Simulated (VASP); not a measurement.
# LiCN (Pnma) in VASP: notebook

LiCN is run at these levels: HSE06; tasks: single point.

Program: VASP 6.6.1. These are calculated values, not measurements. Logs are shortened: lines on timing, memory, paths and dates and some standing lists are left out, and cuts for length are marked.

### 1 The cell of the first run

Symmetry: Pnma, No. 62, orthorhombic system. The conventional cell has a = 8.599 Å, b = 3.674 Å, c = 6.422 Å, α = 90.00°, β = 90.00°, γ = 90.00°. Li (site symmetry m) has 3 N at 2.04 to 2.15 Å and 3 C at 2.10 to 2.67 Å within 2.7 Å. C (site symmetry m) has 1 N at 1.17 Å within 1.6 Å. Within 1.6 Å of N (site symmetry m) lie 1 C at 1.17 Å.

### 2 Single point, HSE06 (strain -1.5%)

POSCAR reads:

```
LiCN
1.0
    8.5990500000      0.0000000000      0.0000000000
    0.0000000000      3.6740500000      0.0000000000
    0.0000000000      0.0000000000      6.4222000000
Li C N
4 4 4
Direct
    0.3734741232      0.2500000000      0.4889761384
    0.6265258768      0.7500000000      0.5110238616
    0.1265258768      0.7500000000      0.9889761384
    0.8734741232      0.2500000000      0.0110238616
    0.1848916839      0.2500000000      0.2806339058
    0.8151083161      0.7500000000      0.7193660942
    0.3151083161      0.7500000000      0.7806339058
    0.6848916839      0.2500000000      0.2193660942
    0.0853148822      0.2500000000      0.1554265551
    0.9146851178      0.7500000000      0.8445734449
    0.4146851178      0.7500000000      0.6554265551
    0.5853148822      0.2500000000      0.3445734449
```

INCAR.step1 reads:

```
SYSTEM = LiCN
PREC     = Accurate       ! precision mode
ENCUT    = 520            ! plane-wave cutoff, eV
EDIFF    = 1E-5           ! SCF threshold, eV
ISMEAR   = 0              ! smearing method
SIGMA    = 0.01           ! smearing width, eV
LREAL    = .False.        ! projectors in reciprocal space
LASPH    = .True.         ! aspherical terms in the spheres
NELM     = 80             ! most SCF steps
ALGO     = Normal         ! electronic algorithm
ISIF     = 2              ! what is computed and relaxed
LWAVE    = .True.         ! write WAVECAR
GGA      = PE             ! functional
NBANDS   = 36             ! bands
LUSENCCL = .False.
```

INCAR.step2 reads:

```
SYSTEM = LiCN
PREC     = Accurate       ! precision mode
ENCUT    = 520            ! plane-wave cutoff, eV
EDIFF    = 1E-6           ! SCF threshold, eV
ISMEAR   = 0              ! smearing method
SIGMA    = 0.01           ! smearing width, eV
LREAL    = .False.        ! projectors in reciprocal space
LASPH    = .True.         ! aspherical terms in the spheres
NELM     = 80             ! most SCF steps
ALGO     = Normal         ! electronic algorithm
ISIF     = 2              ! what is computed and relaxed
LWAVE    = .False.        ! write WAVECAR
LCHARG   = .True.         ! write CHGCAR
GGA      = PE             ! functional
LHFCALC  = .True.         ! exact exchange
HFSCREEN = 0.2079         ! screening, 1/A
PRECFOCK = Fast         
LELF     = .True.         ! ELF
LVHAR    = .True.       
ISTART   = 1            
NBANDS   = 36             ! bands
LUSENCCL = .False.
```

KPOINTS reads:

```
Automatic mesh
0
Gamma
  2 4 2
  0 0 0
```

Potentials or basis: VASP PAW PBE potentials, release 64 (Li_sv, C, N).

On the command line:

```console
cat potpaw_PBE.64/Li_sv/POTCAR potpaw_PBE.64/C/POTCAR potpaw_PBE.64/N/POTCAR > POTCAR
cp INCAR.step1 INCAR
mpirun -np 1 vasp_std > vasp.out
cp INCAR.step2 INCAR
mpirun -np 1 vasp_std > vasp.out
```

OUTCAR:

```text
SYSTEM = LiCN
   PREC = Accurate
   ENCUT = 520
   EDIFF = 1E-6
   ISMEAR = 0
   LREAL = .False.
   LASPH = .True.
   NELM = 80
   ISIF = 2
   GGA = PE
   LHFCALC = .True.
   HFSCREEN = 0.2079
   PRECFOCK = Fast
   ISTART = 1

 ion  position               nearest neighbor table
   1  0.373  0.250  0.489-  12 2.04   5 2.10  11 2.15  11 2.15
   2  0.627  0.750  0.511-  11 2.04   6 2.10  12 2.15  12 2.15
   3  0.127  0.750  0.989-  10 2.04   7 2.10   9 2.15   9 2.15
   4  0.873  0.250  0.011-   9 2.04   8 2.10  10 2.15  10 2.15
   5  0.185  0.250  0.281-   9 1.17   1 2.10
   6  0.815  0.750  0.719-  10 1.17   2 2.10
   7  0.315  0.750  0.781-  11 1.17   3 2.10
   8  0.685  0.250  0.219-  12 1.17   4 2.10
   9  0.085  0.250  0.155-   5 1.17   4 2.04   3 2.15   3 2.15
  10  0.915  0.750  0.845-   6 1.17   3 2.04   4 2.15   4 2.15
  11  0.415  0.750  0.655-   7 1.17   2 2.04   1 2.15   1 2.15
  12  0.585  0.250  0.345-   8 1.17   1 2.04   2 2.15   2 2.15

  LATTYP: Found a simple orthorhombic cell.
 ALAT       =     3.6740500000
 B/A-ratio  =     1.7479892761
 C/A-ratio  =     2.3404825737

  Lattice vectors:

 A1 = (   0.0000000000,   3.6740500000,   0.0000000000)
 A2 = (   0.0000000000,   0.0000000000,   6.4222000000)
 A3 = (   8.5990500000,   0.0000000000,   0.0000000000)

Analysis of symmetry for initial positions (statically):
=====================================================================
 Subroutine PRICEL returns:
 Original cell was already a primitive cell.

 Routine SETGRP: Setting up the symmetry group for a
 simple orthorhombic supercell.

 Subroutine GETGRP returns: Found  8 space group operations
 (whereof  2 operations were pure point group operations)
 out of a pool of  8 trial point group operations.

The static configuration has the point symmetry S_2 .
 The point group associated with its full space group is D_2h.

Analysis of symmetry for dynamics (positions and initial velocities):
=====================================================================
 Subroutine PRICEL returns:
 Original cell was already a primitive cell.

 Routine SETGRP: Setting up the symmetry group for a
 simple orthorhombic supercell.

 Subroutine GETGRP returns: Found  8 space group operations
 (whereof  2 operations were pure point group operations)
 out of a pool of  8 trial point group operations.

The dynamic configuration has the point symmetry S_2 .
 The point group associated with its full space group is D_2h.

 Subroutine INISYM returns: Found  8 space group operations
 (whereof  2 operations are pure point group operations),
 and found     1 'primitive' translations

----------------------------------------------------------------------------------------

                                     Primitive cell

  volume of cell :     202.8987

  direct lattice vectors                    reciprocal lattice vectors
     8.599050000  0.000000000  0.000000000     0.116291916  0.000000000  0.000000000
     0.000000000  3.674050000  0.000000000     0.000000000  0.272179203  0.000000000
     0.000000000  0.000000000  6.422200000     0.000000000  0.000000000  0.155709881

  length of vectors
     8.599050000  3.674050000  6.422200000     0.116291916  0.272179203  0.155709881

  position of ions in fractional coordinates (direct lattice)
     0.373474123  0.250000000  0.488976138
     0.626525877  0.750000000  0.511023862
     0.126525877  0.750000000  0.988976138
     0.873474123  0.250000000  0.011023862
     0.184891684  0.250000000  0.280633906
     0.815108316  0.750000000  0.719366094
     0.315108316  0.750000000  0.780633906
     0.684891684  0.250000000  0.219366094
     0.085314882  0.250000000  0.155426555
     0.914685118  0.750000000  0.844573445
     0.414685118  0.750000000  0.655426555
     0.585314882  0.250000000  0.344573445

  ion indices of the primitive-cell ions
   primitive index   ion index
[... 25 lines left out ...]
     0.000000000  0.068044801  0.000000000     0.000000000  0.250000000  0.000000000
     0.000000000  0.000000000  0.077854941     0.000000000  0.000000000  0.500000000

  Length of vectors
     0.058145958  0.068044801  0.077854941

  Shift w.r.t. Gamma in fractional coordinates (k-lattice)
     0.000000000  0.000000000  0.000000000

 Subroutine IBZKPT returns following result:
 ===========================================

 Found     12 irreducible k-points:

 Following reciprocal coordinates:
            Coordinates               Weight
  0.000000  0.000000  0.000000      1.000000
  0.500000  0.000000  0.000000      1.000000
  0.000000  0.250000  0.000000      2.000000
  0.500000  0.250000  0.000000      2.000000
  0.000000  0.500000  0.000000      1.000000
  0.500000  0.500000  0.000000      1.000000
  0.000000  0.000000  0.500000      1.000000
  0.500000  0.000000  0.500000      1.000000
  0.000000  0.250000  0.500000      2.000000
  0.500000  0.250000  0.500000      2.000000
  0.000000  0.500000  0.500000      1.000000
  0.500000  0.500000  0.500000      1.000000
   k-points           NKPTS =     12   k-points in BZ     NKDIM =     16   number of bands    NBANDS=     36
   number of dos      NEDOS =    301   number of ions     NIONS =     12
   total plane-waves  NPLWV =  86016
   dimension x,y,z NGX =    64 NGY =   28 NGZ =   48
   dimension x,y,z NGXF=   128 NGYF=   56 NGZF=   96
   ions per type =               4   4   4
   NGX,Y,Z   is equivalent  to a cutoff of  12.37, 12.67, 12.43 a.u.
   NGXF,Y,Z  is equivalent  to a cutoff of  24.75, 25.34, 24.85 a.u.
 SYSTEM =  LiCN
   PREC   = accura    normal or accurate (medium, high low for compatibility)
   ISTART =      1    job   : 0-new  1-cont  2-samecut
   ICHARG =      0    charge: 1-file 2-atom 10-const
   ISPIN  =      1    spin polarized calculation?
   LNONCOLLINEAR =      F non collinear calculations
   LSORBIT =      F    spin-orbit coupling
   LASPH  =      T    aspherical Exc in radial PAW
   ENCUT  =  520.0 eV  38.22 Ry    6.18 a.u.  15.99  6.83 11.94*2*pi/ulx,y,z
   NELM   =     80;   NELMIN=  2; NELMDL=  0     # of ELM steps
   EDIFF  = 0.1E-05   stopping-criterion for ELM
   LREAL  =      F    real-space projection
   EDIFFG = 0.1E-04   stopping-criterion for IOM
   NSW    =      0    number of steps for IOM
   IBRION =     -1    ionic relax: 0-MD 1-quasi-New 2-CG
   NFREE  =      0    steps in history (QN), initial steepest desc. (CG)
   ISIF   =      2    stress and relaxation
   ISYM   =      3    0-nonsym 1-usesym 2-fastsym
   POTIM  = 0.5000    time-step for ionic-motion
   TEBEG  =    0.0;   TEEND  =   0.0 temperature during run
   PSTRESS=    0.0 pullay stress
   NELECT =      48.0000    total number of electrons
   NUPDOWN=      -1.0000    fix difference up-down
   EMIN   =  10.00;   EMAX   =-10.00  energy-range for DOS
   EFERMI =   0.00;   METHOD = LEGACY
   ISMEAR =     0;   SIGMA  =   0.01  broadening in eV -4-tet -1-fermi 0-gaus
   EFERMI_NEDOS =   21; number of points for ismear=-14 and -15
   IALGO  =     38    algorithm
   IMIX   =      1    mixing-type and parameters
     AMIX     =   0.40;   BMIX     =  1.00
     AMIX_MAG =   1.60;   BMIX_MAG =  1.00
  volume/ion in A,a.u.               =      16.91       114.10
  Fermi-wavevector in a.u.,A,eV,Ry     =   1.012501  1.913349 13.948125  1.025158
  Thomas-Fermi vector in A             =   2.145614
   LORBIT       =      0    0 simple, 1 ext, 2 COOP (PROOUT), +10 PAW based schemes
   GGA     = PE    functional components
   LHFCALC =     T    Hartree Fock is set to
   PRECFOCK=fast      Normal, Fast or Accurate (Low or Medium for compatibility)
   ENCUT4O =  -1.0   cutoff for four orbital integrals eV
   NKREDX  =     1    reduce k-point grid by
   NKREDY  =     1    reduce k-point grid by
   NKREDZ  =     1    reduce k-point grid by
   AEXX    =    0.2500 exact exchange contribution
   HFSCREEN=    0.2079 screening length (either q_TF or 0.3 A-1)
   HFSCREENC=   0.2079 screening length for correlation (either q_TF or 0.3 A-1)
   ENCUTFOCK=  -1.0 apply spherical cutoff to Coloumb kernel
   IVDW    =     0    specifies the selected vdW correction
   LEPSILON=     F    determine dielectric tensor
   LRPA    =     F    only Hartree local field effects (RPA)
 non-spin polarized calculation
 Gauss-broadening in eV      SIGMA  =   0.01
  energy-cutoff  :      520.00
  volume of cell :      202.90
 maximum number of plane-waves:      5496
 NGX is ok and might be reduce to    64
  NGX = 40; NGY = 16; NGZ = 28

 number of electron      47.9999969 magnetization

 Free energy of the ion-electron system (eV)
  ---------------------------------------------------
  ext. energy  EPLUGINS =         0.00000000
  ---------------------------------------------------
  free energy    TOTEN  =       -94.65203879 eV

  energy without entropy =      -94.65203879  energy(sigma->0) =      -94.65203879

 E-fermi :  -4.5120     XC(G=0):  -5.8991

 val. band max:       -4.6196871805   @ k =   0.5000   0.0000   0.5000
 cond. band min:       2.5260580037   @ k =   0.0000   0.0000   0.0000
 fundamental gap:      7.1457451842
 Fermi energy:        -4.5119953330

 k-point     1 :       0.0000    0.0000    0.0000
  band No.  band energies     occupation
      1     -49.0720      2.00000
      2     -49.0715      2.00000
      3     -49.0552      2.00000
      4     -49.0548      2.00000
      5     -21.1117      2.00000
      6     -21.0649      2.00000
[... 457 lines left out ...]
     35       7.3558      0.00000
     36       7.3558      0.00000

------------------------ aborting loop because EDIFF is reached ----------------------------------------

  FORCE on cell =-STRESS in cart. coord.  units (eV):
  Direction    XX          YY          ZZ          XY          YZ          ZX
  --------------------------------------------------------------------------------------
  -------------------------------------------------------------------------------------
  Total       -1.2860916      0.3098938     -1.2334664      0.0000000      0.0000000      0.0000000
  in kB      -10.1555425      2.4470571     -9.7399909      0.0000000      0.0000000      0.0000000
  external PRESSURE =      -5.8161587 kB  Pullay stress =       0.0000000 kB

 VOLUME and BASIS-vectors are now :
 -----------------------------------------------------------------------------
  energy-cutoff  :      520.00
  volume of cell :      202.90
      direct lattice vectors                 reciprocal lattice vectors
     8.599050000  0.000000000  0.000000000     0.116291916  0.000000000  0.000000000
     0.000000000  3.674050000  0.000000000     0.000000000  0.272179203  0.000000000
     0.000000000  0.000000000  6.422200000     0.000000000  0.000000000  0.155709881

 POSITION                                       TOTAL-FORCE (eV/Angst)
 -----------------------------------------------------------------------------------
      3.21152      0.91851      3.14030         0.046882      0.000000      0.020920
      5.38753      2.75554      3.28190        -0.046882     -0.000000     -0.020920
      1.08800      2.75554      6.35140        -0.046882     -0.000000      0.020920
      7.51105      0.91851      0.07080         0.046882     -0.000000     -0.020920
      1.58989      0.91851      1.80229        -0.514387      0.000000     -0.489498
      7.00916      2.75554      4.61991         0.514387      0.000000      0.489498
      2.70963      2.75554      5.01339         0.514387      0.000000     -0.489498
      5.88942      0.91851      1.40881        -0.514387      0.000000      0.489498
      0.73363      0.91851      0.99818         0.494852      0.000000      0.438049
      7.86542      2.75554      5.42402        -0.494852      0.000000     -0.438049
      3.56590      2.75554      4.20928        -0.494852      0.000000      0.438049
      5.03315      0.91851      2.21292         0.494852      0.000000     -0.438049
 -----------------------------------------------------------------------------------
    total drift:                                0.000000     -0.000000     -0.000000

  FREE ENERGIE OF THE ION-ELECTRON SYSTEM (eV)
  ---------------------------------------------------
  free  energy   TOTEN  =       -94.6520387945 eV

  energy  without entropy=      -94.6520387945  energy(sigma->0) =      -94.65203879
```

Wall time 4.8 min (1 × NVIDIA H100 80GB with 1 thread of Intel Xeon Platinum 8481C at 2.70GHz (Sapphire Rapids), shared host); peak memory 1.2 GiB.

Results:

```yaml
Free_energy: -94.6520 eV
Largest_force: 0.710 eV/Å
Band_gap_on_the_k_mesh: 7.15 eV, indirect (least direct gap 7.17 eV)
```

Forces in eV/Å, atoms in the order of the input:
```
Li   0.047  0.000  0.021
Li  -0.047  0.000 -0.021
Li  -0.047  0.000  0.021
Li   0.047  0.000 -0.021
C   -0.514  0.000 -0.489
C    0.514  0.000  0.489
C    0.514  0.000 -0.489
C   -0.514  0.000  0.489
N    0.495  0.000  0.438
N   -0.495  0.000 -0.438
N   -0.495  0.000  0.438
N    0.495  0.000 -0.438
```

Levels at points of the mesh, in eV from the valence-band top:
| k point | band 20 | band 21 | band 22 | band 23 | band 24 | band 25 | band 26 | band 27 | band 28 | band 29 |
| --- | --- | --- | --- | --- | --- | --- | --- | --- | --- | --- |
| (0.00, 0.00, 0.00) | -0.69 | -0.64 | -0.31 | -0.11 | -0.03 | 7.15 | 8.48 | 8.71 | 9.08 | 9.51 |
| (0.50, 0.00, 0.00) | -0.68 | -0.41 | -0.41 | -0.11 | -0.11 | 7.69 | 7.69 | 9.01 | 9.01 | 9.45 |
| (0.00, 0.50, 0.00) | -0.83 | -0.24 | -0.24 | -0.09 | -0.09 | 7.38 | 7.38 | 8.09 | 8.09 | 8.49 |
| (0.50, 0.50, 0.00) | -1.01 | -0.14 | -0.14 | -0.14 | -0.14 | 7.67 | 7.67 | 7.67 | 7.67 | 9.01 |
| (0.00, 0.00, 0.50) | -0.71 | -0.36 | -0.36 | -0.18 | -0.18 | 8.01 | 8.01 | 8.96 | 8.96 | 9.01 |
| (0.50, 0.00, 0.50) | -0.71 | -0.55 | -0.55 | 0.00 | 0.00 | 8.13 | 8.13 | 8.84 | 8.84 | 9.07 |
| (0.00, 0.50, 0.50) | -0.84 | -0.31 | -0.31 | -0.07 | -0.07 | 7.46 | 7.46 | 8.24 | 8.24 | 8.58 |
| (0.50, 0.50, 0.50) | -1.01 | -0.13 | -0.13 | -0.13 | -0.13 | 7.80 | 7.80 | 7.80 | 7.80 | 9.03 |

Caveat: the k points lie up to 0.49 Å⁻¹ apart; the cell differs from its parent crystal (strain -1.5%); the cutoff is under 1.25 times the usual one of these potentials, so pressure, stress and relaxed cells hold a basis-set (Pulay) error; the PAW data sets were made with another functional, which shifts forces and pressure a little. A k mesh can miss the band edges.

(Continued in part 2 of 2.)
